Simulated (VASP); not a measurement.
# YSb (Fm-3m) in VASP: single point with r2SCAN

Aim: the single point of YSb with r2SCAN.

Program: VASP 6.6.1. These are calculated values, not measurements. Logs are shortened: lines on timing, memory, paths and dates and some standing lists are left out, and cuts for length are marked.

### 1 The structure

It takes space group Fm-3m (No. 225, cubic). Conventional cell: a = 6.157 Å, b = 6.157 Å, c = 6.157 Å, α = 90.00°, β = 90.00°, γ = 90.00°. Sb (site symmetry m-3m) has 6 Y at 3.08 Å as nearest neighbours. Y (site symmetry m-3m) has 6 Sb at 3.08 Å as nearest neighbours.

### 2 Single point, r2SCAN

Input file POSCAR:

```
YSb
1.0
    0.0000000000      3.0787382600      3.0787382600
    3.0787382600      0.0000000000      3.0787382600
    3.0787382600      3.0787382600      0.0000000000
Sb Y
1 1
Direct
    0.0000000000      0.0000000000      0.0000000000
    0.5000000000      0.5000000000      0.5000000000
```

Input file INCAR.step1:

```
PREC     = Accurate       # precision mode
ENCUT    = 520            # plane-wave cutoff, eV
ISMEAR   = -1             # smearing method
SIGMA    = 0.1            # smearing width, eV
LREAL    = False          # projectors in reciprocal space
LASPH    = True           # aspherical terms in the spheres
NELM     = 100            # most SCF steps
NBANDS   = 15             # bands
GGA      = PE             # functional
ALGO     = Normal         # electronic algorithm
EDIFF    = 1E-4           # SCF threshold, eV
LWAVE    = True           # write WAVECAR
LCHARG   = False          # write CHGCAR
```

Input file INCAR.step2:

```
PREC     = Accurate       # precision mode
ENCUT    = 520            # plane-wave cutoff, eV
EDIFF    = 1E-6           # SCF threshold, eV
ISMEAR   = -1             # smearing method
SIGMA    = 0.1            # smearing width, eV
LREAL    = False          # projectors in reciprocal space
LASPH    = True           # aspherical terms in the spheres
NELM     = 100            # most SCF steps
ALGO     = Normal         # electronic algorithm
ISIF     = 2              # what is computed and relaxed
LWAVE    = False          # write WAVECAR
LCHARG   = False          # write CHGCAR
METAGGA  = R2SCAN         # meta-GGA
LMIXTAU  = True         
NBANDS   = 15             # bands
ISTART   = 1
```

Input file KPOINTS:

```
regular mesh
0
Gamma
  10 10 10
```

Potentials or basis: VASP PAW PBE potentials, release 64 (Sb, Y_sv).

Command:

```sh
cat potpaw_PBE.64/Sb/POTCAR potpaw_PBE.64/Y_sv/POTCAR > POTCAR
cp INCAR.step1 INCAR
mpirun -np 1 vasp_std > vasp.out
cp INCAR.step2 INCAR
mpirun -np 1 vasp_std > vasp.out
```

OUTCAR:

```text
PREC = Accurate
   ENCUT = 520
   EDIFF = 1E-6
   ISMEAR = -1
   LREAL = False
   LASPH = True
   NELM = 100
   ISIF = 2
   METAGGA = R2SCAN
   ISTART = 1

 ion  position               nearest neighbor table
   1  0.000  0.000  0.000-   2 3.08   2 3.08   2 3.08   2 3.08   2 3.08   2 3.08
   2  0.500  0.500  0.500-   1 3.08   1 3.08   1 3.08   1 3.08   1 3.08   1 3.08

  LATTYP: Found a face centered cubic cell.
 ALAT       =     6.1574765200

  Lattice vectors:

 A1 = (   0.0000000000,   3.0787382600,   3.0787382600)
 A2 = (   3.0787382600,   0.0000000000,   3.0787382600)
 A3 = (   3.0787382600,   3.0787382600,   0.0000000000)

Analysis of symmetry for initial positions (statically):
=====================================================================
 Subroutine PRICEL returns:
 Original cell was already a primitive cell.

 Routine SETGRP: Setting up the symmetry group for a
 face centered cubic supercell.

 Subroutine GETGRP returns: Found 48 space group operations
 (whereof 48 operations were pure point group operations)
 out of a pool of 48 trial point group operations.

The static configuration has the point symmetry O_h .

Analysis of symmetry for dynamics (positions and initial velocities):
=====================================================================
 Subroutine PRICEL returns:
 Original cell was already a primitive cell.

 Routine SETGRP: Setting up the symmetry group for a
 face centered cubic supercell.

 Subroutine GETGRP returns: Found 48 space group operations
 (whereof 48 operations were pure point group operations)
 out of a pool of 48 trial point group operations.

The dynamic configuration has the point symmetry O_h .

 Subroutine INISYM returns: Found 48 space group operations
 (whereof 48 operations are pure point group operations),
 and found     1 'primitive' translations

----------------------------------------------------------------------------------------

                                     Primitive cell

  volume of cell :      58.3644

  direct lattice vectors                    reciprocal lattice vectors
     0.000000000  3.078738260  3.078738260    -0.162404192  0.162404192  0.162404192
     3.078738260  0.000000000  3.078738260     0.162404192 -0.162404192  0.162404192
     3.078738260  3.078738260  0.000000000     0.162404192  0.162404192 -0.162404192

  length of vectors
     4.353993402  4.353993402  4.353993402     0.281292312  0.281292312  0.281292312

  position of ions in fractional coordinates (direct lattice)
     0.000000000  0.000000000  0.000000000
     0.500000000  0.500000000  0.500000000

  ion indices of the primitive-cell ions
   primitive index   ion index
                 1           1
                 2           2

----------------------------------------------------------------------------------------

 KPOINTS: regular mesh

Automatic generation of k-mesh.
 Grid dimensions read from file:
 generate k-points for:   10   10   10

 Generating k-lattice:

  Cartesian coordinates                     Fractional coordinates (reciprocal lattice)
    -0.016240419  0.016240419  0.016240419     0.100000000  0.000000000  0.000000000
     0.016240419 -0.016240419  0.016240419     0.000000000  0.100000000  0.000000000
     0.016240419  0.016240419 -0.016240419     0.000000000  0.000000000  0.100000000

  Length of vectors
     0.028129231  0.028129231  0.028129231

  Shift w.r.t. Gamma in fractional coordinates (k-lattice)
     0.000000000  0.000000000  0.000000000

 Subroutine IBZKPT returns following result:
 ===========================================

 Found     47 irreducible k-points:

 Following reciprocal coordinates:
            Coordinates               Weight
  0.000000  0.000000  0.000000      1.000000
  0.100000  0.000000  0.000000      8.000000
  0.200000  0.000000  0.000000      8.000000
  0.300000  0.000000  0.000000      8.000000
  0.400000  0.000000  0.000000      8.000000
  0.500000  0.000000  0.000000      4.000000
[... 16 lines left out ...]
  0.300000  0.300000  0.000000      6.000000
  0.400000  0.300000  0.000000     24.000000
 [... further k-points ...]
   k-points           NKPTS =     47   k-points in BZ     NKDIM =     47   number of bands    NBANDS=     15
   number of dos      NEDOS =    301   number of ions     NIONS =      2
   total plane-waves  NPLWV =  32768
   dimension x,y,z NGX =    32 NGY =   32 NGZ =   32
   dimension x,y,z NGXF=    64 NGYF=   64 NGZF=   64
   ions per type =               1   1
   NGX,Y,Z   is equivalent  to a cutoff of  12.22, 12.22, 12.22 a.u.
   NGXF,Y,Z  is equivalent  to a cutoff of  24.44, 24.44, 24.44 a.u.
 SYSTEM =  unknown system
   PREC   = accura    normal or accurate (medium, high low for compatibility)
   ISTART =      1    job   : 0-new  1-cont  2-samecut
   ICHARG =      0    charge: 1-file 2-atom 10-const
   ISPIN  =      1    spin polarized calculation?
   LNONCOLLINEAR =      F non collinear calculations
   LSORBIT =      F    spin-orbit coupling
   LASPH  =      T    aspherical Exc in radial PAW
   ENCUT  =  520.0 eV  38.22 Ry    6.18 a.u.   8.10  8.10  8.10*2*pi/ulx,y,z
   NELM   =    100;   NELMIN=  2; NELMDL=  0     # of ELM steps
   EDIFF  = 0.1E-05   stopping-criterion for ELM
   LREAL  =      F    real-space projection
   EDIFFG = 0.1E-04   stopping-criterion for IOM
   NSW    =      0    number of steps for IOM
   IBRION =     -1    ionic relax: 0-MD 1-quasi-New 2-CG
   NFREE  =      0    steps in history (QN), initial steepest desc. (CG)
   ISIF   =      2    stress and relaxation
   ISYM   =      2    0-nonsym 1-usesym 2-fastsym
   POTIM  = 0.5000    time-step for ionic-motion
   TEBEG  =    0.0;   TEEND  =   0.0 temperature during run
   PSTRESS=    0.0 pullay stress
   NELECT =      16.0000    total number of electrons
   NUPDOWN=      -1.0000    fix difference up-down
   EMIN   =  10.00;   EMAX   =-10.00  energy-range for DOS
   EFERMI =   0.00;   METHOD = LEGACY
   ISMEAR =    -1;   SIGMA  =   0.10  broadening in eV -4-tet -1-fermi 0-gaus
   EFERMI_NEDOS =   21; number of points for ismear=-14 and -15
   IALGO  =     38    algorithm
   IMIX   =      4    mixing-type and parameters
     AMIX     =   0.40;   BMIX     =  1.00
     AMIX_MAG =   1.60;   BMIX_MAG =  1.00
  volume/ion in A,a.u.               =      29.18       196.93
  Fermi-wavevector in a.u.,A,eV,Ry     =   1.063487  2.009698 15.388243  1.131004
  Thomas-Fermi vector in A             =   2.198973
   LORBIT       =      0    0 simple, 1 ext, 2 COOP (PROOUT), +10 PAW based schemes
   METAGGA = R2SCAN    functional components
   LHFCALC =     F    Hartree Fock is set to
   AEXX    =    0.0000 exact exchange contribution
   IVDW    =     0    specifies the selected vdW correction
   LEPSILON=     F    determine dielectric tensor
   LRPA    =     F    only Hartree local field effects (RPA)
 non-spin polarized calculation
  energy-cutoff  :      520.00
  volume of cell :       58.36
 maximum number of plane-waves:      1596
   NGX = 17   NGY = 17   NGZ = 17

 number of electron      15.9999999 magnetization

 Free energy of the ion-electron system (eV)
  ---------------------------------------------------
  ext. energy  EPLUGINS =         0.00000000
  ---------------------------------------------------
  free energy    TOTEN  =       -48.78698931 eV

  energy without entropy =      -48.77897776  energy(sigma->0) =      -48.78298354

 E-fermi :   5.3300     XC(G=0): -10.2216

 val. band max:        5.2489158697   @ k =   0.1000   0.0000   0.0000
 cond. band min:       5.3400330764   @ k =   0.1000   0.1000   0.0000
 fundamental gap:      0.0911172066
 Fermi energy:         5.3300159900

 k-point     1 :       0.0000    0.0000    0.0000
  band No.  band energies     occupation
      1     -39.1563      2.00000
      2     -18.4585      2.00000
      3     -18.4585      2.00000
      4     -18.4585      2.00000
      5      -5.0959      2.00000
      6       5.9194      0.00550
      7       5.9194      0.00550
      8       5.9194      0.00550
      9       6.5690      0.00001
     10       6.5691      0.00001
     11       6.5691      0.00001
     12       7.0930      0.00000
     13       7.0931      0.00000
     14      10.0899      0.00000
     15      12.3991      0.00000

 k-point     2 :       0.1000    0.0000    0.0000
  band No.  band energies     occupation
      1     -39.1557      2.00000
      2     -18.4695      2.00000
      3     -18.4589      2.00000
      4     -18.4589      2.00000
      5      -4.9839      2.00000
      6       4.9242      1.96602
      7       5.2489      1.38467
      8       5.2489      1.38465
      9       6.7524      0.00000
     10       6.7524      0.00000
     11       6.9961      0.00000
     12       7.8738      0.00000
     13       7.8738      0.00000
     14      10.7097      0.00000
     15      12.7107      0.00000

 k-point     3 :       0.2000    0.0000    0.0000
  band No.  band energies     occupation
      1     -39.1543      2.00000
      2     -18.4982      2.00000
      3     -18.4599      2.00000
      4     -18.4599      2.00000
      5      -4.6662      2.00000
      6       3.5076      2.00000
      7       4.4295      1.99975
      8       4.4295      1.99975
      9       7.1065      0.00000
     10       7.1065      0.00000
     11       7.2735      0.00000
     12       9.1850      0.00000
     13       9.1850      0.00000
     14      11.7623      0.00000
     15      13.2672      0.00000
[... 343 lines left out ...]
 k-point    23 :       0.3000    0.3000    0.0000
  band No.  band energies     occupation
      1     -39.1510      2.00000
      2     -18.5180      2.00000
      3     -18.4823      2.00000
      4     -18.4823      2.00000
      5      -4.1680      2.00000
      6       2.1903      2.00000
      7       4.4913      1.99954
      8       4.4913      1.99954
      9       5.3979      0.67310
     10       7.6271      0.00000
     11       9.1454      0.00000
     12       9.1454      0.00000
     13       9.4373      0.00000
     14      11.3287      0.00000
     15      14.8352      0.00000

 k-point    24 :       0.4000    0.3000    0.0000
  band No.  band energies     occupation
      1     -39.1498      2.00000
      2     -18.5326      2.00000
      3     -18.4884      2.00000
      4     -18.4856      2.00000
      5      -3.9640      2.00000
      6       2.0176      2.00000
      7       3.8885      2.00000
      8       4.2567      1.99996
      9       5.6928      0.05175
     10       8.0144      0.00000
     11       9.0817      0.00000
     12       9.2725      0.00000
     13      10.0795      0.00000
     14      10.5066      0.00000
     15      14.3092      0.00000

 [... further k-points ...]
[... 5 lines left out ...]
  --------------------------------------------------------------------------------------
  -------------------------------------------------------------------------------------
  Total        0.6377075      0.6377075      0.6377075      0.0000000     -0.0000000      0.0000000
  in kB       17.5058730     17.5058730     17.5058730      0.0000000     -0.0000000      0.0000000
  external PRESSURE =      17.5058730 kB  Pullay stress =       0.0000000 kB

 VOLUME and BASIS-vectors are now :
 -----------------------------------------------------------------------------
  energy-cutoff  :      520.00
  volume of cell :       58.36
      direct lattice vectors                 reciprocal lattice vectors
     0.000000000  3.078738260  3.078738260    -0.162404192  0.162404192  0.162404192
     3.078738260  0.000000000  3.078738260     0.162404192 -0.162404192  0.162404192
     3.078738260  3.078738260  0.000000000     0.162404192  0.162404192 -0.162404192

 POSITION                                       TOTAL-FORCE (eV/Angst)
 -----------------------------------------------------------------------------------
      0.00000      0.00000      0.00000         0.000000      0.000000     -0.000000
      3.07874      3.07874      3.07874        -0.000000     -0.000000      0.000000
 -----------------------------------------------------------------------------------
    total drift:                               -0.000000     -0.000000      0.000000

  FREE ENERGIE OF THE ION-ELECTRON SYSTEM (eV)
  ---------------------------------------------------
  free  energy   TOTEN  =       -48.7869893125 eV

  energy  without entropy=      -48.7789777635  energy(sigma->0) =      -48.78298354
```

Wall time 2.1 min (1 thread of AMD EPYC 7R13 (Zen 3), shared host); peak memory 0.19 GiB.

What came out:

```yaml
Free_energy: -48.7870 eV
Pressure: 1.8 GPa
Band_gap_on_the_k_mesh: none (metal or under the smearing width)
```

Levels at points of the mesh, in eV from the Fermi level:
| k point | band 5 | band 6 | band 7 | band 8 | band 9 | band 10 | band 11 | band 12 |
| --- | --- | --- | --- | --- | --- | --- | --- | --- |
| (0.00, 0.00, 0.00) | -10.43 | 0.59 | 0.59 | 0.59 | 1.24 | 1.24 | 1.24 | 1.76 |
| (0.50, 0.00, 0.00) | -8.85 | -4.49 | -2.04 | -2.04 | 3.18 | 3.18 | 3.50 | 3.69 |
| (0.50, 0.50, 0.00) | -9.18 | -3.22 | -0.97 | -0.97 | -0.37 | 2.64 | 3.31 | 3.90 |

Caveat: the PAW data sets were made with another functional, which shifts forces and pressure a little.
